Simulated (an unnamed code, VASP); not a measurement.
# Cross-check of MoS2 between VASP and the unnamed code

One calculation is typed for both programs; each brings its own data sets. How far apart do they land? The cell is taken from a series of runs on this material, whose earlier steps may have relaxed, scaled, displaced or heated it; both programs get it as it stands.

Program: the unnamed code. Level of theory: plane waves, with VASP 6.6.1 beside it; LDA. Results are calculated unless marked as measured.

## 1. The structure

Symmetry: R3m, No. 160, trigonal system. Conventional cell: a = 3.160 Å, b = 3.160 Å, c = 18.450 Å, α = 90.00°, β = 90.00°, γ = 120.00°. Nearest to Mo lie 6 S at 2.39 Å. Nearest to S lie 3 Mo at 2.39 Å. Nearest to S lie 3 Mo at 2.39 Å. Farther neighbours and most contacts between anions are not listed.

Structure file:

```cif
data_structure
_symmetry_space_group_name_H-M 'R3m:H'
_symmetry_Int_Tables_number 160
_cell_length_a 3.1600
_cell_length_b 3.1600
_cell_length_c 18.4500
_cell_angle_alpha 90.000
_cell_angle_beta 90.000
_cell_angle_gamma 120.000
_cell_volume 159.55
loop_
_atom_site_label
_atom_site_type_symbol
_atom_site_symmetry_multiplicity
_atom_site_Wyckoff_symbol
_atom_site_fract_x
_atom_site_fract_y
_atom_site_fract_z
_atom_site_occupancy
Mo1 Mo 3 a 0.00000 0.00000 0.00000 1
S1 S 3 a 0.33333 0.66667 0.08367 1
S2 S 3 a 0.00000 0.00000 0.25000 1
```

## 2. VASP: single point, LDA

With cell and atoms fixed, the geometry can't cause a difference; cores, projectors, grids and the points listed under the comparison can.

Lines of VASP's logs that name or quote its potential files are left out.

The input, INCAR:

```
SYSTEM = MoS2
PREC = Accurate
ENCUT = 500
EDIFF = 1E-06
NELM = 120
ISMEAR = -1
SIGMA = 0.02
LREAL = .FALSE.
ALGO = Normal
GGA = PW92
NBANDS = 19
LASPH = .TRUE.
LORBIT = 11
LWAVE = .FALSE.
LCHARG = .FALSE.
ISIF = 2
GGA_COMPAT = .FALSE.
EFERMI = MIDGAP
```

The input, POSCAR:

```
MoS2
1.0
    1.5800000000      0.9122134253      6.1500000000
   -1.5800000000      0.9122134253      6.1500000000
    0.0000000000     -1.8244268506      6.1500000000
Mo S
1 2
Direct
    0.0000000000      0.0000000000      0.0000000000
    0.4170000000      0.4170000000      0.4170000000
    0.2500000000      0.2500000000      0.2500000000
```

The input, KPOINTS:

```
Automatic mesh
0
Gamma
10 10 10
0 0 0
```

Potentials, in the order of the species: Mo_sv and S (LDA family, release 64).

On the command line:

```
> mpirun -np 1 vasp_std
```

Numbers of over 12 decimals in the logs are rounded to 6 here.

Log:

```text
[banner, memory and clock lines left out]
running    1 mpi-ranks, on    1 nodes
 distrk:  each k-point on    1 cores,    1 groups
 distr:  one band on    1 cores,    1 groups

 POSCAR found type information on POSCAR MoS
 POSCAR found :  2 types and       3 ions
|                                                                             |
|               ----> ADVICE to this user running VASP <----                  |
|                                                                             |
|     You enforced a specific xc type in the INCAR file but a different       |
|     [... a line on the potential file left out ...]
|     I HOPE YOU KNOW WHAT YOU ARE DOING!                                     |
|                                                                             |

 LDA part: xc-table for (Slater(with rela. corr.)+PW92), standard interpolation
 POSCAR, INCAR and KPOINTS ok, starting setup
 FFT: planning ... GRIDC
 FFT: planning ... GRID_SOFT
 FFT: planning ... GRID
 WAVECAR not read
 entering main loop
       N       E                     dE             d eps       ncg     rms          rms(c)
DAV:   1     0.186242836265E+03    0.18624E+03   -0.13079E+04  4432   0.125E+03
DAV:   2    -0.175312971524E+02   -0.20377E+03   -0.19901E+03  5233   0.333E+02
DAV:   3    -0.258206995551E+02   -0.82894E+01   -0.81966E+01  5362   0.625E+01
DAV:   4    -0.259235803582E+02   -0.10288E+00   -0.10282E+00  5403   0.717E+00
DAV:   5    -0.259250191719E+02   -0.14388E-02   -0.14387E-02  5408   0.851E-01    0.256E+01
DAV:   6    -0.248212577437E+02    0.11038E+01   -0.10121E+01  5150   0.214E+01    0.865E+00
DAV:   7    -0.245627237884E+02    0.25853E+00   -0.35700E+00  5008   0.124E+01    0.626E+00
DAV:   8    -0.244588448577E+02    0.10388E+00   -0.49507E-01  5322   0.482E+00    0.145E+00
DAV:   9    -0.244579984778E+02    0.84638E-03   -0.16763E-02  5063   0.835E-01    0.436E-01
DAV:  10    -0.244570742249E+02    0.92425E-03   -0.62389E-03  5022   0.573E-01    0.733E-02
DAV:  11    -0.244570528740E+02    0.21351E-04   -0.38059E-04  4999   0.148E-01    0.498E-02
DAV:  12    -0.244570462989E+02    0.65751E-05   -0.24368E-05  5062   0.321E-02    0.139E-02
DAV:  13    -0.244570478996E+02   -0.16007E-05   -0.10663E-05  5035   0.198E-02    0.833E-03
DAV:  14    -0.244570476804E+02    0.21923E-06   -0.14151E-06  2987   0.867E-03
   1 F= -.24457048E+02 E0= -.24457048E+02  d E =-.164508E-11
```

From OUTCAR (step 2):

```text
ion  position               nearest neighbor table
   1  0.000  0.000  0.000-   3 2.39   3 2.39   3 2.39   2 2.39   2 2.39   2 2.39
   2  0.417  0.417  0.417-   1 2.39   1 2.39   1 2.39
   3  0.250  0.250  0.250-   1 2.39   1 2.39   1 2.39

  LATTYP: Found a trigonal (rhomboedric) cell.
 ALAT       =     6.4149071181
 COS(alpha) =     0.8786713335

 Subroutine GETGRP returns: Found  6 space group operations
 (whereof  6 operations were pure point group operations)

The static configuration has the point symmetry C_3v.

 Found    116 irreducible k-points:

   k-points           NKPTS =    116   k-points in BZ     NKDIM =    116   number of bands    NBANDS=     19

   dimension x,y,z NGX =    48 NGY =   48 NGZ =   48
   dimension x,y,z NGXF=    96 NGYF=   96 NGZF=   96

   ENCUT  =  500.0 eV  36.75 Ry    6.06 a.u.  11.70 11.70 11.70*2*pi/ulx,y,z

   NELECT =      26.0000    total number of electrons

 k-points in reciprocal lattice and weights: Automatic mesh
   0.00000000  0.00000000  0.00000000       0.001
   0.10000000 -0.00000000  0.00000000       0.006
   0.20000000 -0.00000000  0.00000000       0.006
   0.30000000 -0.00000000 -0.00000000       0.006
   0.40000000 -0.00000000 -0.00000000       0.006
   0.50000000 -0.00000000 -0.00000000       0.003
   0.10000000  0.10000000  0.00000000       0.006
   0.20000000  0.10000000 -0.00000000       0.012
   0.30000000  0.10000000 -0.00000000       0.012
[...]
-0.40000000  0.50000000  0.40000000       0.006
   0.50000000  0.50000000  0.50000000       0.001

 average (electrostatic) potential at core
       1 -74.7605       2 -84.9195       3 -84.9154

 E-fermi :   7.9710

 k-point     1 :       0.0000    0.0000    0.0000
  band No.  band energies     occupation
    ...
      9       4.0323      2.00000
     10       5.1715      2.00000
     11       5.1715      2.00000
     12       6.2586      2.00000
     13       6.3124      2.00000
     14       9.5292      0.00000
     15       9.5292      0.00000
     16       9.9653      0.00000
     17       9.9653      0.00000
     18      12.9136      0.00000
    ...

 k-point     2 :       0.1000   -0.0000    0.0000
  band No.  band energies     occupation
    ...
      9       4.1959      2.00000
     10       4.6510      2.00000
     11       4.9325      2.00000
     12       6.2296      2.00000
     13       6.5186      2.00000
     14       9.4209      0.00000
     15       9.4912      0.00000
     16       9.7495      0.00000
     17       9.8383      0.00000
     18      13.6124      0.00000
    ...

 k-point     3 :       0.2000   -0.0000    0.0000
  band No.  band energies     occupation
    ...
      9       3.7643      2.00000
     10       4.4153      2.00000
     11       4.6427      2.00000
     12       6.0647      2.00000
     13       6.2519      2.00000
     14       8.7895      0.00000
     15       9.4455      0.00000
     16       9.7591      0.00000
     17      10.3121      0.00000
     18      14.7248      0.00000
    ...

  Total       -1.0838388     -1.0838388     -0.2803132      0.0000000      0.0000000      0.0000000
  in kB      -32.6509169    -32.6509169     -8.4445067      0.0000000      0.0000000      0.0000000
  external PRESSURE =     -24.5821135 kB  Pullay stress =       0.0000000 kB

  energy-cutoff  :      500.00
  volume of cell :       53.18
      direct lattice vectors                 reciprocal lattice vectors
     1.580000000  0.912213425  6.150000000     0.316455696  0.182705781  0.054200542
    -1.580000000  0.912213425  6.150000000    -0.316455696  0.182705781  0.054200542
     0.000000000 -1.824426851  6.150000000     0.000000000 -0.365411563  0.054200542

 POSITION                                       TOTAL-FORCE (eV/Angst)
 -----------------------------------------------------------------------------------
      0.00000      0.00000      0.00000         0.000000      0.000000      0.083286
      0.00000      0.00000      7.69365         0.000000      0.000000     -0.004945
      0.00000      0.00000      4.61250         0.000000      0.000000     -0.078341
 -----------------------------------------------------------------------------------
    total drift:                                0.000000     -0.000000      0.000074

  FREE ENERGIE OF THE ION-ELECTRON SYSTEM (eV)
  ---------------------------------------------------
  free  energy   TOTEN  =       -24.4570476804 eV

  energy  without entropy=      -24.4570476804  energy(sigma->0) =      -24.45704768

 total charge
# of ion       s       p       d       tot
------------------------------------------
    1        2.301   6.230   4.009  12.540
    2        1.363   2.336   0.000   3.699
    3        1.362   2.339   0.000   3.701
--------------------------------------------------
tot          5.026  10.905   4.009  19.940

[... 3 further parts left out ...]
```

The run ends at a pressure of -2.46 GPa, with forces up to 0.083 eV/Å.

## 3. The unnamed code: single point, LDA

The unnamed code runs on its default PAW (the set named soft_2) files.

The same cell, functional (in two slightly different forms), mesh and smearing now go to the unnamed code, which takes its cutoff from its data sets.

The input, input.yaml:

```yaml
crystal:
  lattice:
    - [1.58, 0.9122134253, 6.15]
    - [-1.58, 0.9122134253, 6.15]
    - [0.0, -1.8244268506, 6.15]
  atoms:
    - { symbol: Mo, position: [0.0, 0.0, 0.0] }
    - { symbol: S, position: [0.417, 0.417, 0.417] }
    - { symbol: S, position: [0.25, 0.25, 0.25] }
kpoints:
  mp_grid: { grid: [10, 10, 10] }
  band_path:
    path:
      - [[0.0, 0.0, 0.0], [0.5, 0.5, 0.5], [0.818666, 0.181334, 0.5]]
      - [[0.5, -0.181334, 0.181334], [0.5, 0.0, 0.0], [0.0, 0.0, 0.0], [0.340667, -0.340667, 0.0]]
      - [[0.659333, 0.0, 0.340667], [0.5, 0.0, 0.5], [0.0, 0.0, 0.0]]
    npoints: 12
scf:
  occupations: { method: fermi_dirac, width: 0.02 }
  n_extra_bands: 10
hamiltonian:
  xc: lda
  pseudopotentials: { kind: paw }
output:
  forces: true
  stress: true
  dos:
    projected: true
    de: 0.05
    e_range: [-30, 12]
    nscf_kmesh: { grid: [18, 18, 18] }
  fatbands: true
```

On the command line:

```
> dft run input.yaml --threads 2 --pin off --max-ram 4096MiB --backend cpu --events-out ev --progress --plain --runs-dir out
```

Log:

```text
basis.fft_grid_basis auto: the FFT boxes are laid along the combinations [[1, 0, -1], [0, 1, -1], [0, 0, 1]] of the cell's own vectors, 3.160, 3.160 and 6.415 Å long. The dense box has 24×24×45 points. Along the cell's own vectors, as sized, it would have 45×45×45, 3.52 times as many. Of the 6 symmetry operations that the crystal satisfies within crystal.symmetry.tolerance (time reversal apart; of a slab, those that  [...]
scf.n_extra_bands = 10 over 13 filled bands (N_el = 26.0): the run solves 23 bands
Engine: dft, aarch64-unknown-linux-gnu
Pseudopotentials: kind: paw
Pseudopotential: Mo, paw, valence charge 14, recommended cutoff 420 eV (normal), Mo.paw
Pseudopotential: S, paw, valence charge 6, recommended cutoff 420 eV (normal), S.paw
Functional definition: SPW92
  exchange = slater_x
  correlation = pw_c
Crystal: 3 atoms, lattice volume = 53.184 Å³
Basis set: ecut = 420 eV, 1011 PW (Γ), FFT grids on a1−a3, a2−a3, a3
Bands: 23, of which v1, the nominal top of the filled ones, is band 13 counted from 1 (12 counted from 0)
Symmetry: 6 space group operations
Space group: R3m (ITA 160), of the structure as read, at distance tolerance 3.8e-5 Å
k-points: 116 of 1000 (time reversal used)
Non-local potential: Mo, projectors of the file, l = 0: 3, l = 1: 2, l = 2: 2, l = 3: 1
Non-local potential: S, projectors of the file, l = 0: 2, l = 1: 2, l = 2: 2
PAW form: soft (Blöchl's): semilocal exchange-correlation on the pseudo side does not see the compensation charge
PAW frozen core: Mo, regenerated for the run's functional, and the local potential with it (the file was generated under x = pbe(κ = 0.804, μ = 0.219515), c = pbe(β = 0.066725))
PAW frozen core: S, regenerated for the run's functional, and the local potential with it (the file was generated under x = pbe(κ = 0.804, μ = 0.219515), c = pbe(β = 0.066725))
PAW one-centre angular grid: Mo, 590 points (default); XC on 64 Gauss nodes
PAW one-centre angular grid: S, 110 points (default); XC on 64 Gauss nodes
Initial density: superposition of atomic densities (neutral atoms: chi_scale 0, normalization atom), corrected by the library's trained network
Initial wavefunctions: pseudopotential atomic-orbital guess
Functional: x = slater, c = lda
SCF iter   1: F=—  HF=-6584.870599 eV  |F-HF|=—  |Δ(HF+E_count)|=         —  Δρ=7.69e-3  dr2=1.62e-2  ethr=1.77e-3  ⟨swp⟩=6.1  Hψ=14726  notcnv=0  defer=15
preconditioner: auto → none  [insulator: Δε(μ)=0.874 eV  Ē_g=12.204 eV  σ=0.020 eV  W_gap=1.00  n_scr=16 (ndim 8)  ℏωp=21.6 eV  f_vac=0.016  D(μ)=0.00/eV (n_scr^D=0)  ε∞_Penn≈4.1]
SCF iter   2: F=—  HF=-6584.874545 eV  |F-HF|=—  |Δ(HF+E_count)|=   3.95e-3  Δρ=5.69e-3  dr2=3.19e-2  ethr=6.23e-5  ⟨swp⟩=2.9  Hψ=5062  notcnv=0  defer=662
SCF iter   3: F=—  HF=-6584.872246 eV  |F-HF|=—  |Δ(HF+E_count)|=   2.30e-3  Δρ=3.91e-3  dr2=1.51e-2  ethr=6.23e-5  ⟨swp⟩=2.1  Hψ=3334  notcnv=0  defer=662
SCF iter   4: F=—  HF=-6584.870732 eV  |F-HF|=—  |Δ(HF+E_count)|=   1.51e-3  Δρ=1.76e-3  dr2=2.27e-3  ethr=5.82e-5  ⟨swp⟩=1.9  Hψ=2248  notcnv=0  defer=662
SCF iter   5: F=—  HF=-6584.870483 eV  |F-HF|=—  |Δ(HF+E_count)|=   2.49e-4  Δρ=4.33e-4  dr2=1.13e-4  ethr=8.73e-6  ⟨swp⟩=1.3  Hψ=2041  notcnv=0  defer=662
SCF iter   6: F=—  HF=-6584.870475 eV  |F-HF|=—  |Δ(HF+E_count)|=   7.46e-6  Δρ=1.27e-4  dr2=4.95e-6  ethr=4.36e-7  ⟨swp⟩=2.3  Hψ=2643  notcnv=0  defer=662
SCF iter   7: F=—  HF=-6584.870475 eV  |F-HF|=—  |Δ(HF+E_count)|=   8.57e-8  Δρ=4.61e-5  dr2=3.12e-6  ethr=1.90e-8  ⟨swp⟩=2.0  Hψ=3047  notcnv=0  defer=662
SCF iter   8: F=—  HF=-6584.870475 eV  |F-HF|=—  |Δ(HF+E_count)|=   4.37e-7  Δρ=2.02e-5  dr2=6.03e-7  ethr=1.20e-8  ⟨swp⟩=1.0  Hψ=2013  notcnv=0  defer=662
SCF iter   9: F=-6584.870475 eV  HF=-6584.870475 eV  |F-HF|=1.02e-8  |Δ(HF+E_count)|=   1.05e-7  Δρ=2.84e-6  dr2=1.18e-8  ethr=3.85e-10  ⟨swp⟩=8.2  Hψ=13359  notcnv=0
SCF 1 converged in 9 iterations: F = -6584.870475 eV  dr2 = 1.18e-8
  greatest PAW one-centre occupation: 0.999 electrons in one spin orbital (limit 2), on the Mo atom at site 0 (counted from 0), in its partial waves of l = 0
NSCF: frozen V_eff on 87 k-points
NSCF: frozen V_eff on 580 k-points
SCF converged after 9 iterations
Free energy (F): -6584.870475 eV
Harris-Foulkes:  -6584.870475 eV  (|F-HF|=1.02e-8)
Internal energy: -6584.870475 eV  (E = F + TS)
E sigma→0 (E₀):  -6584.870475 eV
Fermi energy:    11.287863 eV
--- Per-component energies (eV) ---
  E_band       = -159.492196
  E_kinetic    = 658.276462
  E_local      = -1997.374012  (includes V_loc(G=0)·N_el)
  E_nonlocal   = 206.313963
  E_hartree    = 768.664731
  E_xc         = -376.325362
  E_vxc        = -405.934161  (∫ρ·V_xc dr)
  E_paw        = -4226.802890  (= ΣΔE_a)
  E_vpaw       = -158.099354  (= ΣTr[D̂ρ^β])
  E_aug_tail   = 0.000021  (compensation charges beyond the density's cutoff)
  E_ewald      = -1618.402598
  E_core_change = 0.779211  (= ΣΔE_core)
  E_smearing   = -0.000000  (= −TS)
  E_closure    = 0.000000  (closes the sum)
  Σ components = -6584.870475   (vs F -6584.870475, Δ=0.00e0)
--- Forces (eV/Å), atoms counted from 1 ---
  atom   1  Mo     0.00000000     0.00000000     0.08322545
  atom   2  S     -0.00000000     0.00000000    -0.00232400
  atom   3  S     -0.00000000    -0.00000000    -0.08088422
  max |Σ_I F_I| component: 1.72e-5 eV/Å
--- Stress (GPa, compression-positive) ---
       -3.261448       0.000000      -0.000000
        0.000000      -3.261448       0.000000
        0.000000       0.000000      -0.757104
  P = ⅓ Tr σ = -2.4267 GPa (-24.267 kbar)
--- Band table (eV; the first three rows and the last of 116) ---
  k-point 0: bands = [... 9 lower, 8.5041, 8.5041, 9.5953, 9.6489, 12.8593, 12.8593, 13.2966, 13.2966, ... 6 higher]
  k-point 1: bands = [... 9 lower, 7.9852, 8.2653, 9.5652, 9.8573, 12.7476, 12.8190, 13.0797, 13.1688, ... 6 higher]
  k-point 2: bands = [... 9 lower, 7.7483, 7.9721, 9.4015, 9.5918, 12.1179, 12.7760, 13.0772, 13.6410, ... 6 higher]
  k-point 115: bands = [... 9 lower, 7.3484, 8.5312, 8.5312, 10.8667, 12.9565, 12.9565, 13.1611, 13.1611, ... 6 higher]
```

Run time: 39 s. Hardware: 2 threads of Arm Neoverse V1, shared host; peak memory 0.55 GiB.

In the SCF lines HF is the Harris–Foulkes energy and dr2 the Hartree energy of the density residual, in eV; the loop may stop once dr2 is under the threshold and the program's other checks hold. Hψ counts applications of the Hamiltonian.

## 4. Comparison

Known differences besides the potentials themselves: the cutoff is 420 eV in the unnamed code and 500 eV in VASP; VASP's log shows a relativistic correction to its local exchange, the unnamed code's none. Total energies have different zeros and are not compared.

Both answers:

```tsv
quantity	unnamed code	VASP	difference
pressure (GPa)	-2.43	-2.46	+0.03
gap on the k mesh (eV)	0.876	0.888	-0.012
```

Forces (eV/Å; atoms numbered as in POSCAR):

```tsv
atom	unnamed code x, y, z	VASP x, y, z
Mo1	0.000, 0.000, 0.083	0.000, 0.000, 0.083
S2	0.000, 0.000, -0.002	0.000, 0.000, -0.005
S3	0.000, 0.000, -0.081	0.000, 0.000, -0.078
```

The forces differ by 1.2 meV/Å r.m.s., which is 3.2 % of the r.m.s. force of 0.038 eV/Å (both taken over all components). A gap on the mesh is an upper bound, since the band edges may lie between its points.

## 5. Outcome

```yaml
r_m_s_force_difference_single_point_lda: 1.2 meV/Å
```

**Reading.** The r.m.s. force difference is 1.2 meV/Å (single point, LDA), within the 12 meV/Å picked in this series as the mark of a large difference. How closely two codes agree says nothing of how well the functional describes the real material.

[Lines on the potential files, build, host, timing and source positions are cut from VASP's logs without a mark.]

[Logs are printed without paths, hosts, clocks, repeated set-up lines and the standing remarks that a program may print on its own settings, such as how far it seeks lower states.]

[Hosts, paths, dates, database ids (printed as entryN), source tags and the programs' standing remarks are cut or masked in the printed files.]

[VASP runs that did not converge can be left out without a line of their own.]
